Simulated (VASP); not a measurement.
# RbCuBr2: structure and properties in VASP, part 3 of 4

Wanted: the relaxed cell of RbCuBr2 and its properties. The cell is invented: it takes the structure of a Materials Project entry for RbBr (space group 221 there), with some of its atoms replaced by other elements, volume scaled by an estimate. It may not be a known or stable phase. Left out of this account: 1 further run (phonons: its modes failed a check).

VASP 6.6.1; SCAN with D4; plane waves and PAW (Rb_sv, Br, Cu); invented cell.

So far, gap on the k-mesh (eV): step 3 (rough relaxation of the start cell) 1.42; step 4 (full relaxation (SCAN + D4)) 1.44. The relaxed cell has a = 3.634, c = 7.727 Å (conventional setting).

**5. Density, ELF and potential (SCAN + D4)**

The relaxed cell gets a fresh self-consistent run, on a basis set for its own volume, to fix the density and to check the remaining stress.

File INCAR:

```
SYSTEM = RbCuBr2
PREC = Accurate
ENCUT = 400
EDIFF = 1E-06
NELM = 100
ISMEAR = -1
SIGMA = 0.05
LREAL = .FALSE.
ALGO = Normal
METAGGA = SCAN
IVDW = 13
LASPH = .TRUE.
NBANDS = 23
LORBIT = 11
LWAVE = .FALSE.
LCHARG = .TRUE.
ISIF = 2
LELF = .TRUE.
LVHAR = .TRUE.
```

File POSCAR:

```
RbCuBr2
1.0
    3.6341303008      0.0000000000      0.0000000000
    0.0000000000      3.6341303008      0.0000000000
    0.0000000000      0.0000000000      7.7266879608
Rb Br Cu
1 2 1
Direct
    0.0000000000      0.0000000000      0.5000000000
    0.5000000000      0.5000000000      0.7868635177
    0.5000000000      0.5000000000      0.2131364823
    0.0000000000      0.0000000000      0.0000000000
```

File KPOINTS:

```
Automatic mesh
0
Gamma
6 6 3
0 0 0
```

PAW data sets: Rb_sv, Br and Cu (PBE family, release 64).

Started as:

```bash
$ mpirun -np 2 vasp_std
```

Output:

```text
[banner, memory and clock lines left out]
running    2 mpi-ranks, on    1 nodes
 distrk:  each k-point on    2 cores,    1 groups
 distr:  one band on    1 cores,    2 groups

 POSCAR found type information on POSCAR RbBrCu
 POSCAR found :  3 types and       4 ions
 [... a notice as in an earlier step ...]

 LDA part: xc-table for (None), standard interpolation
|                                                                             |
|           W    W    AA    RRRRR   N    N  II  N    N   GGGG   !!!           |
|           W    W   A  A   R    R  NN   N  II  NN   N  G    G  !!!           |
|           W    W  A    A  R    R  N N  N  II  N N  N  G       !!!           |
|           W WW W  AAAAAA  RRRRR   N  N N  II  N  N N  G  GGG   !            |
|           WW  WW  A    A  R   R   N   NN  II  N   NN  G    G                |
|           W    W  A    A  R    R  N    N  II  N    N   GGGG   !!!           |
|                                                                             |
|     The number of bands has been changed from the values supplied in        |
|     The orbitals not found in the WAVECAR file will be initialized with     |
|     random numbers, which is usually adequate. For correlated               |
|     calculations, however, you should redo the groundstate calculation.     |
|     I found NBANDS = 23. Now, NBANDS = 24.                                  |
|                                                                             |

 POSCAR, INCAR and KPOINTS ok, starting setup
 FFT: planning ... GRIDC
 FFT: planning ... GRID_SOFT
 FFT: planning ... GRID
 WAVECAR not read
 entering main loop
       N       E                     dE             d eps       ncg     rms          rms(c)
DAV:   1     0.178251750147E+03    0.17825E+03   -0.12939E+04   960   0.117E+03
DAV:   2    -0.581027248111E+02   -0.23635E+03   -0.22040E+03  1048   0.290E+02
DAV:   3    -0.849897564820E+02   -0.26887E+02   -0.25902E+02  1568   0.100E+02
DAV:   4    -0.859604933102E+02   -0.97074E+00   -0.96344E+00  1240   0.166E+01
DAV:   5    -0.860129801131E+02   -0.52487E-01   -0.52461E-01  1544   0.366E+00    0.627E+00
DAV:   6    -0.779166957798E+02    0.80963E+01   -0.10888E+01  1288   0.420E+01    0.518E+00
DAV:   7    -0.774816616900E+02    0.43503E+00   -0.19775E+00  1320   0.298E+01    0.250E+00
DAV:   8    -0.774909896222E+02   -0.93279E-02   -0.57517E-01  1440   0.921E+00    0.108E+00
DAV:   9    -0.774887284915E+02    0.22611E-02   -0.75276E-02  1456   0.465E+00    0.245E-01
DAV:  10    -0.774880866908E+02    0.64180E-03   -0.75004E-03  1272   0.610E-01    0.129E-01
DAV:  11    -0.774880284320E+02    0.58259E-04   -0.11424E-03  1520   0.392E-01    0.508E-02
DAV:  12    -0.774880591951E+02   -0.30763E-04   -0.12201E-04  1512   0.136E-01    0.186E-02
DAV:  13    -0.774880726186E+02   -0.13424E-04   -0.15794E-05  1224   0.304E-02    0.467E-03
DAV:  14    -0.774880728670E+02   -0.24838E-06   -0.18209E-06   968   0.157E-02
   1 F= -.77770587E+02 E0= -.77770587E+02  d E =-.667430E-07
```

Wall time 2.1 min (2 MPI ranks of AMD EPYC 7R43, shared host); peak memory 0.25 GiB.

Parts of OUTCAR (step 5):

```text
  LATTYP: Found a simple tetragonal cell.
 ALAT       =     3.6341303008
 C/A-ratio  =     2.1261449979

The static configuration has the point symmetry D_4h.

 Found     20 irreducible k-points:

   k-points           NKPTS =     20   k-points in BZ     NKDIM =     20   number of bands    NBANDS=     24

   dimension x,y,z NGX =    24 NGY =   24 NGZ =   50
   dimension x,y,z NGXF=    48 NGYF=   48 NGZF=  100

   ENCUT  =  400.0 eV  29.40 Ry    5.42 a.u.   5.93  5.93 12.60*2*pi/ulx,y,z

   NELECT =      34.0000    total number of electrons

 E-fermi :   2.8552

 k-point     1 :       0.0000    0.0000    0.0000
  band No.  band energies     occupation
    ...
     13       1.2734      2.00000
     14       1.4818      2.00000
     15       1.6325      2.00000
     16       1.9969      2.00000
     17       1.9969      2.00000
     18       3.5075      0.00000
     19       6.3825      0.00000
     20       6.9212      0.00000
     21       7.4213      0.00000
     22      10.1318      0.00000
    ...

 k-point     2 :       0.1667    0.0000    0.0000
  band No.  band energies     occupation
    ...
     13       1.3640      2.00000
     14       1.5465      2.00000
     15       1.7326      2.00000
     16       1.8631      2.00000
     17       1.9303      2.00000
     18       4.3361      0.00000
     19       6.5327      0.00000
     20       7.6389      0.00000
     21       7.9976      0.00000
     22       8.9288      0.00000
    ...

  DFT-D4 for vdW energy calculation

  Edisp (eV):   -0.28251

  Total      -0.11463    -0.11463     0.02464     0.00000    -0.00000    -0.00000
  in kB      -1.79977    -1.79977     0.38679     0.00000    -0.00000    -0.00000
  external pressure =       -1.07 kB  Pullay stress =        0.00 kB

  energy-cutoff  :      400.00
  volume of cell :      102.05
      direct lattice vectors                 reciprocal lattice vectors
     3.634130301  0.000000000  0.000000000     0.275169000  0.000000000  0.000000000
     0.000000000  3.634130301  0.000000000     0.000000000  0.275169000  0.000000000
     0.000000000  0.000000000  7.726687961     0.000000000  0.000000000  0.129421559

 POSITION                                       TOTAL-FORCE (eV/Angst)
 -----------------------------------------------------------------------------------
      0.00000      0.00000      3.86334         0.000000     -0.000000      0.000000
      1.81707      1.81707      6.07985        -0.000000     -0.000000     -0.001108
      1.81707      1.81707      1.64684         0.000000      0.000000      0.001108
      0.00000      0.00000      0.00000         0.000000     -0.000000      0.000000
 -----------------------------------------------------------------------------------
    total drift:                                0.000000     -0.000000      0.000000

  FREE ENERGIE OF THE ION-ELECTRON SYSTEM (eV)
  ---------------------------------------------------
  free  energy   TOTEN  =       -77.7705871768 eV

  energy  without entropy=      -77.7705871100  energy(sigma->0) =      -77.77058714

 total charge
# of ion       s       p       d       tot
------------------------------------------
    1        1.947   5.418   0.035   7.401
    2        1.619   3.295   0.012   4.925
    3        1.619   3.295   0.012   4.925
    4        0.144   0.084   9.471   9.699
--------------------------------------------------
tot          5.329  12.092   9.530  26.951

[... 2 parts as in an earlier step ...]

[... 6 further parts left out ...]
```

This step gave:

```
SCF cycles                     : 14
bands                          : 24
free energy (TOTEN)            : -77.7706 eV
Fermi energy                   : 2.855 eV
pressure                       : -0.1071 GPa
gap on the k-mesh              : 1.448 eV
least direct gap on the k-mesh : 1.511 eV
```

Valence electrons inside each PAW sphere by angular momentum. Sphere charges, by row:

```
atom  s (e)  p (e)  d (e)  tot (e)
 Rb1  1.947  5.418  0.035    7.401
 Br2  1.619  3.295  0.012    4.925
 Br3  1.619  3.295  0.012    4.925
 Cu4  0.144  0.084  9.471    9.699
```

Valence density in the ac plane at fractional y = 0.000, with atoms of Rb and Cu within 0.2 Å of it. It is the smooth field of the valence electrons, not physical close to the nuclei.

Values in e/Å³, 24 rows by 14 columns, each cell a mean:
```
12  8  3  1  0  0  0  0  0  0  0  1  4  9
 4  3  1  0  0  0  0  0  0  0  0  0  1  3
 0  0  0  0  0  0  0  0  0  0  0  0  0  0
 0  0  0  0  0  0  0  0  0  0  0  0  0  0
 0  0  0  0  0  0  0  0  0  0  0  0  0  0
 0  0  0  0  0  0  0  0  0  0  0  0  0  0
 0  0  0  0  0  0  0  0  0  0  0  0  0  0
 0  0  0  0  0  0  0  0  0  0  0  0  0  0
 1  0  0  0  0  0  0  0  0  0  0  0  0  1
 2  1  1  0  0  0  0  0  0  0  0  1  1  1
 2  2  2  1  0  0  0  0  0  0  0  1  2  2
 2  2  2  1  0  0  0  0  0  0  1  1  2  2
 2  2  2  1  0  0  0  0  0  0  1  1  2  2
 2  2  1  1  0  0  0  0  0  0  0  1  1  2
 1  1  1  0  0  0  0  0  0  0  0  0  1  1
 0  0  0  0  0  0  0  0  0  0  0  0  0  0
 0  0  0  0  0  0  0  0  0  0  0  0  0  0
 0  0  0  0  0  0  0  0  0  0  0  0  0  0
 0  0  0  0  0  0  0  0  0  0  0  0  0  0
 0  0  0  0  0  0  0  0  0  0  0  0  0  0
 0  0  0  0  0  0  0  0  0  0  0  0  0  0
 2  1  1  0  0  0  0  0  0  0  0  0  1  1
 9  6  2  0  0  0  0  0  0  0  0  1  3  7
16 11  4  1  0  0  0  0  0  0  0  1  6 13
```
Columns run along a (3.6 Å), rows up along c (7.7 Å). Atoms in or near the plane, at fractional coordinates: Rb at (0.00, 0.50), Cu at (0.00, 0.00).

ELF in the ac plane at fractional y = 0.000, with atoms of Rb and Cu within 0.2 Å of it. It is the smooth field of the valence electrons, not physical close to the nuclei.

Ten even steps from '0' (0.00) to '9' (0.86), each cell a mean:
```
00011000001100
01110000000110
11100000000111
11000000000001
00000000000000
00000000000000
00000000000000
32100000000013
98741000001579
99985100025999
78998300048998
46999400169986
67998400159997
99996200037999
99852000003689
65310000000246
00000000000000
00000000000000
00000000000000
10000000000000
11100000000011
11110000000111
00111000001100
00011000001100
```
Columns run along a (3.6 Å), rows up along c (7.7 Å). Atoms in or near the plane, at fractional coordinates: Rb at (0.00, 0.50), Cu at (0.00, 0.00).

Electrostatic potential energy in the ac plane at fractional y = 0.000, with atoms of Rb and Cu within 0.2 Å of it. With pseudopotentials it is smooth inside the atoms' cores, unlike the true potential.

Ten even steps from '_' (-34 eV) to '@' (4 eV), each cell a mean:
```
____..++%%@@@@@@@@@@%%--____
__..==##@@@@@@@@@@@@%%**--..
++**%%@@@@@@@@@@@@@@@@%%##**
@@@@@@@@@@@@@@@@@@@@@@@@@@@@
@@@@@@@@@@@@@@@@@@@@@@@@@@@@
@@@@@@@@@@@@@@@@@@@@@@@@@@@@
@@@@@@@@@@@@@@@@@@@@@@@@@@@@
%%%%%%@@@@@@@@@@@@@@@@@@%%%%
**####%%%%@@@@@@@@@@%%%%####
++++**##%%%%@@@@@@%%%%**++++
----==**##%%%%@@%%%%##++==--
..::--++##%%%%%%%%##**++--::
::--==++##%%%%%%%%%%**++--::
====++**##%%@@@@@@%%##**++==
****##%%%%@@@@@@@@@@%%##****
##%%%%%%@@@@@@@@@@@@@@%%%%%%
@@@@@@@@@@@@@@@@@@@@@@@@@@@@
@@@@@@@@@@@@@@@@@@@@@@@@@@@@
@@@@@@@@@@@@@@@@@@@@@@@@@@@@
@@@@@@@@@@@@@@@@@@@@@@@@@@@@
##%%%%@@@@@@@@@@@@@@@@@@%%%%
::--++%%@@@@@@@@@@@@@@##++--
____..**%%@@@@@@@@@@%%==..__
______==%%@@@@@@@@@@##::____
```
Columns run along a (3.6 Å; values clipped at the 3rd and 97th percentile), rows up along c (7.7 Å). Atoms in or near the plane, at fractional coordinates: Rb at (0.00, 0.50), Cu at (0.00, 0.00).

In this run the pressure is -0.11 GPa, small enough to go on.

**6. Band structure (SCAN + D4)**

The mesh alone shows little of the dispersion and can miss band extrema, so KPOINTS_OPT adds a path through the symmetry points after the self-consistent cycle.

Edit INCAR of step 5 so:

```diff
@@ -12,8 +12,6 @@
 LASPH = .TRUE.
-NBANDS = 23
+NBANDS = 31
 LORBIT = 11
 LWAVE = .FALSE.
-LCHARG = .TRUE.
-ISIF = 2
-LELF = .TRUE.
-LVHAR = .TRUE.
+LCHARG = .FALSE.
+KPAR = 2
```

POSCAR is that of step 5.

KPOINTS is that of step 5.

File KPOINTS_OPT:

```
Line mode
16
Line-mode
Reciprocal
  0.00000000   0.00000000   0.00000000 GAMMA
  0.00000000   0.50000000   0.00000000 X

  0.00000000   0.50000000   0.00000000 X
  0.50000000   0.50000000   0.00000000 M

  0.50000000   0.50000000   0.00000000 M
  0.00000000   0.00000000   0.00000000 GAMMA

  0.00000000   0.00000000   0.00000000 GAMMA
  0.00000000   0.00000000   0.50000000 Z

  0.00000000   0.00000000   0.50000000 Z
  0.00000000   0.50000000   0.50000000 R

  0.00000000   0.50000000   0.50000000 R
  0.50000000   0.50000000   0.50000000 A

  0.50000000   0.50000000   0.50000000 A
  0.00000000   0.00000000   0.50000000 Z

  0.00000000   0.50000000   0.00000000 X
  0.00000000   0.50000000   0.50000000 R

  0.50000000   0.50000000   0.00000000 M
  0.50000000   0.50000000   0.50000000 A
```

Started as:

```bash
$ mpirun -np 2 vasp_std
```

Output:

```text
[... set-up lines as in an earlier step ...]
 entering main loop
       N       E                     dE             d eps       ncg     rms          rms(c)
DAV:   1     0.177764450098E+03    0.17776E+03   -0.12372E+04  1240   0.910E+02
DAV:   2    -0.580271693901E+02   -0.23579E+03   -0.21397E+03  1375   0.244E+02
DAV:   3    -0.851143736180E+02   -0.27087E+02   -0.26280E+02  1920   0.865E+01
DAV:   4    -0.859705706848E+02   -0.85620E+00   -0.84287E+00  1828   0.131E+01
DAV:   5    -0.860135215232E+02   -0.42951E-01   -0.42936E-01  1705   0.271E+00    0.627E+00
DAV:   6    -0.779312399160E+02    0.80823E+01   -0.89270E+00  1849   0.325E+01    0.520E+00
DAV:   7    -0.774825673347E+02    0.44867E+00   -0.17318E+00  1664   0.236E+01    0.249E+00
DAV:   8    -0.774917044789E+02   -0.91371E-02   -0.50503E-01  1824   0.707E+00    0.107E+00
DAV:   9    -0.774886964297E+02    0.30080E-02   -0.66125E-02  1794   0.395E+00    0.240E-01
DAV:  10    -0.774880645525E+02    0.63188E-03   -0.48415E-03  1793   0.575E-01    0.122E-01
DAV:  11    -0.774880451301E+02    0.19422E-04   -0.81624E-04  1804   0.195E-01    0.598E-02
DAV:  12    -0.774880616656E+02   -0.16536E-04   -0.17846E-04  1668   0.186E-01    0.178E-02
DAV:  13    -0.774880706912E+02   -0.90256E-05   -0.26765E-05  1452   0.299E-02    0.371E-03
DAV:  14    -0.774880717011E+02   -0.10098E-05   -0.50544E-07  1340   0.494E-03    0.257E-03
DAV:  15    -0.774880732269E+02   -0.15258E-05   -0.20457E-07   879   0.493E-03    0.957E-04
DAV:  16    -0.774880743943E+02   -0.11674E-05   -0.13702E-07   823   0.248E-03    0.351E-04
DAV:  17    -0.774880742205E+02    0.17380E-06   -0.59645E-08   830   0.327E-03
   1 F= -.77770589E+02 E0= -.77770588E+02  d E =-.666207E-07
 Start KPOINTS_OPT (optional k-point list driver)
k-point batch [1-20\144]
       N       E                     dE             ncg
DAV:   1     0.244903401371E+04   -0.72541E+04     1240
DAV:   2    -0.239409445903E+04   -0.48431E+04     1345
DAV:   3    -0.291779376288E+04   -0.52370E+03     1712
DAV:   4    -0.293920677446E+04   -0.21413E+02     1872
DAV:   5    -0.293982819427E+04   -0.62142E+00     1726
DAV:   6    -0.293985078924E+04   -0.22595E-01     1847
DAV:   7    -0.293985118353E+04   -0.39430E-03     1741
DAV:   8    -0.293985118955E+04   -0.60120E-05     1504
DAV:   9    -0.293985118963E+04   -0.79287E-07      992
[...]
k-point batch [141-144\144]
       N       E                     dE             ncg
DAV:   1     0.176139143368E+05   -0.41541E+04      248
DAV:   2     0.166929982910E+05   -0.92092E+03      277
DAV:   3     0.165961659721E+05   -0.96832E+02      345
DAV:   4     0.165934336792E+05   -0.27323E+01      337
DAV:   5     0.165932738291E+05   -0.15985E+00      384
DAV:   6     0.165932694237E+05   -0.44054E-02      329
DAV:   7     0.165932693632E+05   -0.60553E-04      360
DAV:   8     0.165932693621E+05   -0.10712E-05      281
DAV:   9     0.165932693621E+05   -0.17448E-07      208
```

Run time: 8 min. Hardware: 2 MPI ranks; peak memory 0.34 GiB.

From OUTCAR (step 6):

```text
   k-points           NKPTS =     20   k-points in BZ     NKDIM =     20   number of bands    NBANDS=     31

   NELECT =      34.0000    total number of electrons

 E-fermi :   2.8550

 k-point     1 :       0.0000    0.0000    0.0000
  band No.  band energies     occupation
    ...
     13       1.2732      2.00000
     14       1.4816      2.00000
     15       1.6322      2.00000
     16       1.9967      2.00000
     17       1.9967      2.00000
     18       3.5075      0.00000
     19       6.3825      0.00000
     20       6.9213      0.00000
     21       7.4213      0.00000
     22      10.1319      0.00000
    ...

  DFT-D4 for vdW energy calculation

  Edisp (eV):   -0.28251

  Total      -0.11031    -0.11031     0.02930     0.00000    -0.00000     0.00000
  in kB      -1.73192    -1.73192     0.46003     0.00000    -0.00000     0.00000
  external pressure =       -1.00 kB  Pullay stress =        0.00 kB

 POSITION                                       TOTAL-FORCE (eV/Angst)
 -----------------------------------------------------------------------------------
      0.00000      0.00000      3.86334        -0.000000     -0.000000      0.000000
      1.81707      1.81707      6.07985         0.000000      0.000000     -0.001266
      1.81707      1.81707      1.64684        -0.000000      0.000000      0.001266
      0.00000      0.00000      0.00000        -0.000000     -0.000000      0.000000
 -----------------------------------------------------------------------------------
    total drift:                                0.000000     -0.000000      0.000000

  FREE ENERGIE OF THE ION-ELECTRON SYSTEM (eV)
  ---------------------------------------------------
  free  energy   TOTEN  =       -77.7705885302 eV

  energy  without entropy=      -77.7705884636  energy(sigma->0) =      -77.77058850

[... 8 parts as in an earlier step ...]

[... 8 further parts left out ...]
```

Spin-orbit coupling is off here; it would split degenerate levels, and it lifts a valence top of Br p states by about 0.1 eV.

This step gave:

```yaml
scf_cycles: 17
bands: 31
pressure: -0.1001 GPa
least_gap_on_mesh_and_path: 1.44 eV
least_direct_gap_on_mesh_and_path: 1.511 eV
valence_top_at_k: 0, 0.5, 0.5
```

Electronic bands along the path, in eV, zero at the valence-band top; v1 is the highest filled band, c1 the lowest empty one:

```
          point     v4     v3     v2     v1    c1    c2    c3    c4
              Γ  -0.59  -0.44  -0.07  -0.07  1.44  4.32  4.85  5.35
0.47 of the way  -0.48  -0.26  -0.25  -0.20  2.66  4.48  6.21  6.23
              X  -0.52  -0.34  -0.29  -0.03  2.53  5.62  5.93  6.97
0.47 of the way  -0.39  -0.34  -0.19  -0.07  2.55  5.13  5.43  6.10
              M  -0.30  -0.20  -0.20  -0.19  1.64  5.05  5.21  5.54
0.47 of the way  -0.44  -0.35  -0.26  -0.17  2.79  5.61  6.26  6.78
              Γ  -0.59  -0.44  -0.07  -0.07  1.44  4.32  4.85  5.35
0.47 of the way  -0.57  -0.44  -0.06  -0.06  1.75  4.55  4.86  4.89
              Z  -0.55  -0.44  -0.04  -0.04  2.11  4.35  4.87  4.95
0.53 of the way  -0.43  -0.35  -0.25  -0.22  2.75  4.98  6.29  6.66
              R  -0.52  -0.33  -0.28   0.00  3.08  4.86  5.21  8.00
0.53 of the way  -0.38  -0.34  -0.21  -0.15  2.36  5.39  6.10  6.13
              A  -0.30  -0.15  -0.15  -0.08  1.86  4.04  4.80  4.80
0.53 of the way  -0.48  -0.41  -0.25  -0.12  3.09  6.04  6.44  6.56
              Z  -0.55  -0.44  -0.04  -0.04  2.11  4.35  4.87  4.95
      jump to X  -0.52  -0.34  -0.29  -0.03  2.53  5.62  5.93  6.97
0.53 of the way  -0.52  -0.33  -0.29  -0.01  2.80  5.33  5.36  7.66
              R  -0.52  -0.33  -0.28   0.00  3.08  4.86  5.21  8.00
      jump to M  -0.30  -0.20  -0.20  -0.19  1.64  5.05  5.21  5.54
0.47 of the way  -0.30  -0.18  -0.18  -0.12  1.73  4.54  5.14  5.14
              A  -0.30  -0.15  -0.15  -0.08  1.86  4.04  4.80  4.80
```

Of the projections kept (Rb, Br, Cu), the largest for each band there; the rest of the weight can lie on other orbitals:

```
point       v4       v3       v2       v1       c1       c2       c3       c4
    Γ  Cu 0.99  Cu 1.00  Cu 0.82  Cu 0.82  Cu 0.61  Rb 0.54  Rb 0.90  Cu 0.48
    X  Cu 1.00  Cu 0.99  Cu 0.88  Cu 0.80  Cu 0.66  Cu 0.46  Rb 0.56  Rb 0.60
    M  Cu 1.00  Cu 0.93  Cu 0.93  Cu 0.94  Cu 0.91  Cu 0.61  Rb 0.59  Cu 0.50
    Γ  Cu 0.99  Cu 1.00  Cu 0.82  Cu 0.82  Cu 0.61  Rb 0.54  Rb 0.90  Cu 0.48
    Z  Cu 0.99  Cu 1.00  Cu 0.80  Cu 0.80  Cu 0.57  Br 0.39  Rb 0.92  Rb 0.52
    R  Cu 1.00  Cu 0.99  Cu 0.88  Cu 0.78  Cu 0.65  Rb 0.82  Br 0.38  Rb 0.46
```

The path finds the gap of the mesh within 0.02 eV, so the mesh comes close to both band edges.

(Part 3 of 4 ends here.)

[Lines on the potential files, build, host, timing and source positions are cut from VASP's logs without a mark.]

[Logs are printed without paths, hosts, clocks, repeated set-up lines and the standing remarks that a program may print on its own settings, such as how far it seeks lower states.]

[Hosts, paths, dates, database ids (printed as entryN), source tags and the programs' standing remarks are cut or masked in the printed files.]

[A measured line is paired with the nearest computed mode of its activity, which favours agreement.]

[In band tables of VASP the shares of atoms and orbitals are scaled to a sum of 1 inside the atoms' spheres.]
